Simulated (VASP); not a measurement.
## TiTe2: pressure against volume, fitted and tested on a withheld row

System: TiTe2, 2 Te and 1 Ti in the cell, space group P-3m1. From the study “TiTe2: structure and properties in VASP”.

Method: MS2, no spin polarisation; plane waves and PAW (Te, Ti_sv); MS2, no spin polarisation; plane waves and PAW (Te, Ti_sv) (VASP 6.6.1). Settings shared by all rows: PAW datasets (Te, Ti_sv), PAW release PBE 64, 7×7×4 k-mesh, ENCUT 400 eV, ISMEAR 0, SIGMA 0.05 eV. Spin-orbit coupling is left out, and with elements this heavy it would split and shift bands near the Fermi level. The k-sampling is coarse for a metal, so the Fermi level, pressures and the shape of the cell carry errors. Magnetism was not tested. The bonds form layers, and without a dispersion term the spacing between them, and what depends on it, is unreliable. No search among competing phases was made, and a listed structure need not be the one stable at ambient conditions. All values are for a static lattice at zero temperature.

Each row is one run; the cell is scaled evenly and the fractional positions agree within 0.0002.

The table, with one value held back:

| volume (Å³/atom) | pressure (GPa) |
| --- | --- |
| 24.66 | 4.604 |
| 25.184 | 2.914 |
| 25.709 | 1.384 |
| 26.234 | -0.001 |
| 26.758 | ? |
| 27.283 | -2.417 |
| 27.808 | -3.433 |

**Question.** Fit the rows given and predict the pressure at volume = 26.758 Å³/atom.

**Law.** The bulk modulus is B = −dP/d ln V, and it changes with volume, so the pressure is fitted as a parabola in u = ln(V/26.234). In symbols, P = c0 + c1 u + c2 u², with pressure in GPa.

**Fit.** Least squares on 6 rows gives c0 = -0.0097183, c1 = -66.4056 and c2 = 130.887.

| volume (Å³/atom) | u | computed | fit | computed − fit |
| --- | --- | --- | --- | --- |
| 24.66 | -0.061874 | 4.604 | 4.6001 | 0.0039 |
| 25.184 | -0.040847 | 2.914 | 2.9212 | -0.0072 |
| 25.709 | -0.020215 | 1.384 | 1.3862 | -0.0022 |
| 26.234 | 0 | -0.001 | -0.0097 | 0.0087 |
| 27.283 | 0.039208 | -2.417 | -2.4121 | -0.0049 |
| 27.808 | 0.058267 | -3.433 | -3.4346 | 0.0016 |

At V = 26.234, where u = 0, the slope gives B = −dP/d ln V = 66.4 GPa. The fit crosses zero pressure at u = -1.5e-4, V = 26.23 Å³/atom.

Shape and fractional positions are held, so this modulus can lie above that of a cell free to relax.

**Prediction.** At volume = 26.758 Å³/atom, u = 0.019777, so the law predicts -1.2718 GPa. The computed value is -1.305 GPa, 0.0332 below the prediction (2.6 % of it). The row lies between fitted rows, so this is an interpolation. The miss is 6.2 times the rms residual of the fit, 0.0054.

Measured cost of this study's runs, whether or not they are used above (VASP, SCF, MS2, TiTe2, 3 atoms, k-mesh 7×7×4, cutoff 400 eV): 7 runs, 1.7 to 3.7 min each, on 1 MPI rank of Intel Xeon Platinum 8488C (Sapphire Rapids), shared host.

[Hosts, paths, dates, database ids (printed as entryN), source tags and the programs' standing remarks are cut or masked in the printed files.]

[A measured line is paired with the nearest computed mode of its activity, which favours agreement.]

[In band tables of VASP the shares of atoms and orbitals are scaled to a sum of 1 inside the atoms' spheres.]
